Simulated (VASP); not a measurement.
# CdSe (Cadmoselite) (P6_3mc) in VASP: a series of runs, part 2 of 2

VASP 6.6.1.

### 3 Single point, PBEsol (strain zz of +0.005, then relaxed in part)

File INCAR:

```
SYSTEM = CdSe
PREC = Accurate ; ENCUT = 520
EDIFF = 1E-6 ; ISMEAR = 0
SIGMA = 0.01 ; LREAL = .FALSE.
LASPH = .TRUE. ; NELM = 100
ALGO = Normal ; ISIF = 2
LWAVE = .FALSE. ; LCHARG = .FALSE.
GGA = PS ; NBANDS = 26
```

File KPOINTS:

```
regular mesh
0
G
  9 9 4
  0 0 0
```

File POSCAR:

```
CdSe
1.0
    4.2999998636      0.0000000000      0.0000000000
   -2.1499999318      3.7239091181      0.0000000000
    0.0000000000      0.0000000000      7.0551000000
Cd Se
2 2
Direct
    0.3333333333      0.6666666667      0.0051784940
    0.6666666667      0.3333333333      0.5051784940
    0.3333333333      0.6666666667      0.3798215060
    0.6666666667      0.3333333333      0.8798215060
```

Potentials or basis: VASP PAW PBE potentials, release 64 (Cd, Se).

Launch:

```console
> cat potpaw_PBE.64/Cd/POTCAR potpaw_PBE.64/Se/POTCAR > POTCAR
> mpirun -np 1 vasp_std > vasp.out
```

OUTCAR:

```text
SYSTEM = CdSe
   PREC = Accurate
   ENCUT = 520
   EDIFF = 1E-6
   ISMEAR = 0
   LREAL = .FALSE.
   LASPH = .TRUE.
   NELM = 100
   ISIF = 2
   GGA = PS

 ion  position               nearest neighbor table
   1  0.333  0.667  0.005-   4 2.64   4 2.64   4 2.64   3 2.64
   2  0.667  0.333  0.505-   3 2.64   3 2.64   3 2.64   4 2.64
   3  0.333  0.667  0.380-   2 2.64   2 2.64   2 2.64   1 2.64
   4  0.667  0.333  0.880-   1 2.64   1 2.64   1 2.64   2 2.64

  LATTYP: Found a hexagonal cell.
 ALAT       =     4.2999998636
 C/A-ratio  =     1.6407209823

  Lattice vectors:

 A1 = (   4.2999998636,   0.0000000000,   0.0000000000)
 A2 = (  -2.1499999318,   3.7239091181,   0.0000000000)
 A3 = (   0.0000000000,   0.0000000000,   7.0551000000)

Analysis of symmetry for initial positions (statically):
=====================================================================
 Subroutine PRICEL returns:
 Original cell was already a primitive cell.

 Routine SETGRP: Setting up the symmetry group for a
 hexagonal supercell.

 Subroutine GETGRP returns: Found 12 space group operations
 (whereof  6 operations were pure point group operations)
 out of a pool of 24 trial point group operations.

The static configuration has the point symmetry C_3v.
 The point group associated with its full space group is C_6v.

Analysis of symmetry for dynamics (positions and initial velocities):
=====================================================================
 Subroutine PRICEL returns:
 Original cell was already a primitive cell.

 Routine SETGRP: Setting up the symmetry group for a
 hexagonal supercell.

 Subroutine GETGRP returns: Found 12 space group operations
 (whereof  6 operations were pure point group operations)
 out of a pool of 24 trial point group operations.

The dynamic configuration has the point symmetry C_3v.
 The point group associated with its full space group is C_6v.

 Subroutine INISYM returns: Found 12 space group operations
 (whereof  6 operations are pure point group operations),
 and found     1 'primitive' translations

----------------------------------------------------------------------------------------

                                     Primitive cell

  volume of cell :     112.9720

  direct lattice vectors                    reciprocal lattice vectors
     4.299999864  0.000000000  0.000000000     0.232558147  0.134267509  0.000000000
    -2.149999932  3.723909118  0.000000000     0.000000000  0.268535017  0.000000000
     0.000000000  0.000000000  7.055100000     0.000000000  0.000000000  0.141741435

  length of vectors
     4.299999864  4.299999864  7.055100000     0.268535017  0.268535017  0.141741435

  position of ions in fractional coordinates (direct lattice)
     0.333333333  0.666666667  0.005178494
     0.666666667  0.333333333  0.505178494
     0.333333333  0.666666667  0.379821506
     0.666666667  0.333333333  0.879821506

  ion indices of the primitive-cell ions
   primitive index   ion index
                 1           1
                 2           2
                 3           3
                 4           4

----------------------------------------------------------------------------------------

 KPOINTS: regular mesh

Automatic generation of k-mesh.
 Grid dimensions read from file:
 generate k-points for:    9    9    4

 Generating k-lattice:

  Cartesian coordinates                     Fractional coordinates (reciprocal lattice)
     0.025839794  0.014918612  0.000000000     0.111111111  0.000000000  0.000000000
     0.000000000  0.029837224  0.000000000     0.000000000  0.111111111  0.000000000
     0.000000000  0.000000000  0.035435359     0.000000000  0.000000000  0.250000000

  Length of vectors
     0.029837224  0.029837224  0.035435359

  Shift w.r.t. Gamma in fractional coordinates (k-lattice)
     0.000000000  0.000000000  0.000000000

 Subroutine IBZKPT returns following result:
 ===========================================

 Found     36 irreducible k-points:

 Following reciprocal coordinates:
            Coordinates               Weight
  0.000000  0.000000  0.000000      1.000000
  0.111111 -0.000000  0.000000      6.000000
  0.222222 -0.000000  0.000000      6.000000
  0.333333  0.000000  0.000000      6.000000
  0.444444 -0.000000  0.000000      6.000000
  0.111111  0.111111  0.000000      6.000000
[... 16 lines left out ...]
  0.333333  0.222222  0.250000     24.000000
  0.333333  0.333333  0.250000      4.000000
 [... further k-points ...]
   k-points           NKPTS =     36   k-points in BZ     NKDIM =     36   number of bands    NBANDS=     26
   number of dos      NEDOS =    301   number of ions     NIONS =      4
   total plane-waves  NPLWV =  55296
   dimension x,y,z NGX =    32 NGY =   32 NGZ =   54
   dimension x,y,z NGXF=    64 NGYF=   64 NGZF=  108
   ions per type =               2   2
   NGX,Y,Z   is equivalent  to a cutoff of  12.37, 12.37, 12.72 a.u.
   NGXF,Y,Z  is equivalent  to a cutoff of  24.74, 24.74, 25.45 a.u.
 SYSTEM =  CdSe
   PREC   = accura    normal or accurate (medium, high low for compatibility)
   ISTART =      0    job   : 0-new  1-cont  2-samecut
   ICHARG =      2    charge: 1-file 2-atom 10-const
   ISPIN  =      1    spin polarized calculation?
   LNONCOLLINEAR =      F non collinear calculations
   LSORBIT =      F    spin-orbit coupling
   LASPH  =      T    aspherical Exc in radial PAW
   ENCUT  =  520.0 eV  38.22 Ry    6.18 a.u.   8.00  8.00 13.12*2*pi/ulx,y,z
   NELM   =    100;   NELMIN=  2; NELMDL= -5     # of ELM steps
   EDIFF  = 0.1E-05   stopping-criterion for ELM
   LREAL  =      F    real-space projection
   EDIFFG = 0.1E-04   stopping-criterion for IOM
   NSW    =      0    number of steps for IOM
   IBRION =     -1    ionic relax: 0-MD 1-quasi-New 2-CG
   NFREE  =      0    steps in history (QN), initial steepest desc. (CG)
   ISIF   =      2    stress and relaxation
   ISYM   =      2    0-nonsym 1-usesym 2-fastsym
   POTIM  = 0.5000    time-step for ionic-motion
   TEBEG  =    0.0;   TEEND  =   0.0 temperature during run
   PSTRESS=    0.0 pullay stress
   NELECT =      36.0000    total number of electrons
   NUPDOWN=      -1.0000    fix difference up-down
   EMIN   =  10.00;   EMAX   =-10.00  energy-range for DOS
   EFERMI =   0.00;   METHOD = LEGACY
   ISMEAR =     0;   SIGMA  =   0.01  broadening in eV -4-tet -1-fermi 0-gaus
   EFERMI_NEDOS =   21; number of points for ismear=-14 and -15
   IALGO  =     38    algorithm
   IMIX   =      4    mixing-type and parameters
     AMIX     =   0.40;   BMIX     =  1.00
     AMIX_MAG =   1.60;   BMIX_MAG =  1.00
  volume/ion in A,a.u.               =      28.24       190.59
  Fermi-wavevector in a.u.,A,eV,Ry     =   1.118198  2.113088 17.012277  1.250367
  Thomas-Fermi vector in A             =   2.254827
   LORBIT       =      0    0 simple, 1 ext, 2 COOP (PROOUT), +10 PAW based schemes
   GGA     = PS    functional components
   LHFCALC =     F    Hartree Fock is set to
   AEXX    =    0.0000 exact exchange contribution
   IVDW    =     0    specifies the selected vdW correction
   LEPSILON=     F    determine dielectric tensor
   LRPA    =     F    only Hartree local field effects (RPA)
 non-spin polarized calculation
 Gauss-broadening in eV      SIGMA  =   0.01
  energy-cutoff  :      520.00
  volume of cell :      112.97
 maximum number of plane-waves:      3064
 NGX is ok and might be reduce to    32
   NGX = 15   NGY = 15   NGZ = 27

 number of electron      35.9999989 magnetization

 Free energy of the ion-electron system (eV)
  ---------------------------------------------------
  ext. energy  EPLUGINS =         0.00000000
  ---------------------------------------------------
  free energy    TOTEN  =       -12.35189761 eV

  energy without entropy =      -12.35189761  energy(sigma->0) =      -12.35189761

 E-fermi :   0.8496     XC(G=0):  -9.0734

 val. band max:        0.7922918485   @ k =   0.0000   0.0000   0.0000
 cond. band min:       1.3145825310   @ k =   0.0000   0.0000   0.0000
 fundamental gap:      0.5222906825
 Fermi energy:         0.8496004788

 k-point     1 :       0.0000    0.0000    0.0000
  band No.  band energies     occupation
      1     -11.8236      2.00000
      2     -11.4452      2.00000
      3      -7.1105      2.00000
      4      -7.1016      2.00000
      5      -7.1016      2.00000
      6      -7.0337      2.00000
[... 18 lines left out ...]
     25       7.7449      0.00000
     26       8.3207      0.00000
[... 644 lines left out ...]
      4      -6.9367      2.00000
      5      -6.9367      2.00000
      6      -6.8859      2.00000
[... 18 lines left out ...]
     25       9.3176      0.00000
     26       9.3176      0.00000

 [... further k-points ...]
[... 5 lines left out ...]
  --------------------------------------------------------------------------------------
  -------------------------------------------------------------------------------------
  Total        0.1473653      0.1473653     -0.0264128      0.0000000      0.0000000     -0.0000000
  in kB        2.0899462      2.0899462     -0.3745880      0.0000000      0.0000000     -0.0000000
  external PRESSURE =       1.2684348 kB  Pullay stress =       0.0000000 kB

 VOLUME and BASIS-vectors are now :
 -----------------------------------------------------------------------------
  energy-cutoff  :      520.00
  volume of cell :      112.97
      direct lattice vectors                 reciprocal lattice vectors
     4.299999864  0.000000000  0.000000000     0.232558147  0.134267509  0.000000000
    -2.149999932  3.723909118  0.000000000     0.000000000  0.268535017  0.000000000
     0.000000000  0.000000000  7.055100000     0.000000000  0.000000000  0.141741435

 POSITION                                       TOTAL-FORCE (eV/Angst)
 -----------------------------------------------------------------------------------
     -0.00000      2.48261      0.03653        -0.000000      0.000000      0.003477
      2.15000      1.24130      3.56408         0.000000      0.000000      0.003477
     -0.00000      2.48261      2.67968        -0.000000     -0.000000     -0.003477
      2.15000      1.24130      6.20723         0.000000      0.000000     -0.003477
 -----------------------------------------------------------------------------------
    total drift:                               -0.000000     -0.000000      0.000161

  FREE ENERGIE OF THE ION-ELECTRON SYSTEM (eV)
  ---------------------------------------------------
  free  energy   TOTEN  =       -12.3518976099 eV

  energy  without entropy=      -12.3518976099  energy(sigma->0) =      -12.35189761
```

stdout:

```text
POSCAR found type information on POSCAR CdSe
 POSCAR found :  2 types and       4 ions
 scaLAPACK will be used
 -----------------------------------------------------------------------------
|                                                                             |
|                                                                             |
|     You enforced a specific xc type in the INCAR file but a different       |
|     I HOPE YOU KNOW WHAT YOU ARE DOING!                                     |
|                                                                             |
 -----------------------------------------------------------------------------

 LDA part: xc-table for (Slater+PW92), standard interpolation
 POSCAR, INCAR and KPOINTS ok, starting setup
 FFT: planning ... GRIDC
 FFT: planning ... GRID_SOFT
 FFT: planning ... GRID
 WAVECAR not read
 entering main loop
```

Run time: 65 s. Hardware: 1 thread of Intel Xeon Platinum 8375C at 2.90GHz (Ice Lake), shared host; peak memory 0.27 GiB.

Results:

| Item | Value |
| --- | --- |
| Free energy | -12.3519 eV |
| Pressure | 0.1 GPa |
| Largest force | 0.003 eV/Å |
| Band gap on the k mesh | 0.52 eV, direct |

Forces in eV/Å, atoms in the order of the input:
```
Cd   0.000  0.000  0.003
Cd   0.000  0.000  0.003
Se   0.000  0.000 -0.003
Se   0.000  0.000 -0.003
```

Caveat: the cell differs from its parent crystal (strain zz of +0.005, then relaxed in part); the PAW data sets were made with another functional, which shifts forces and pressure a little.
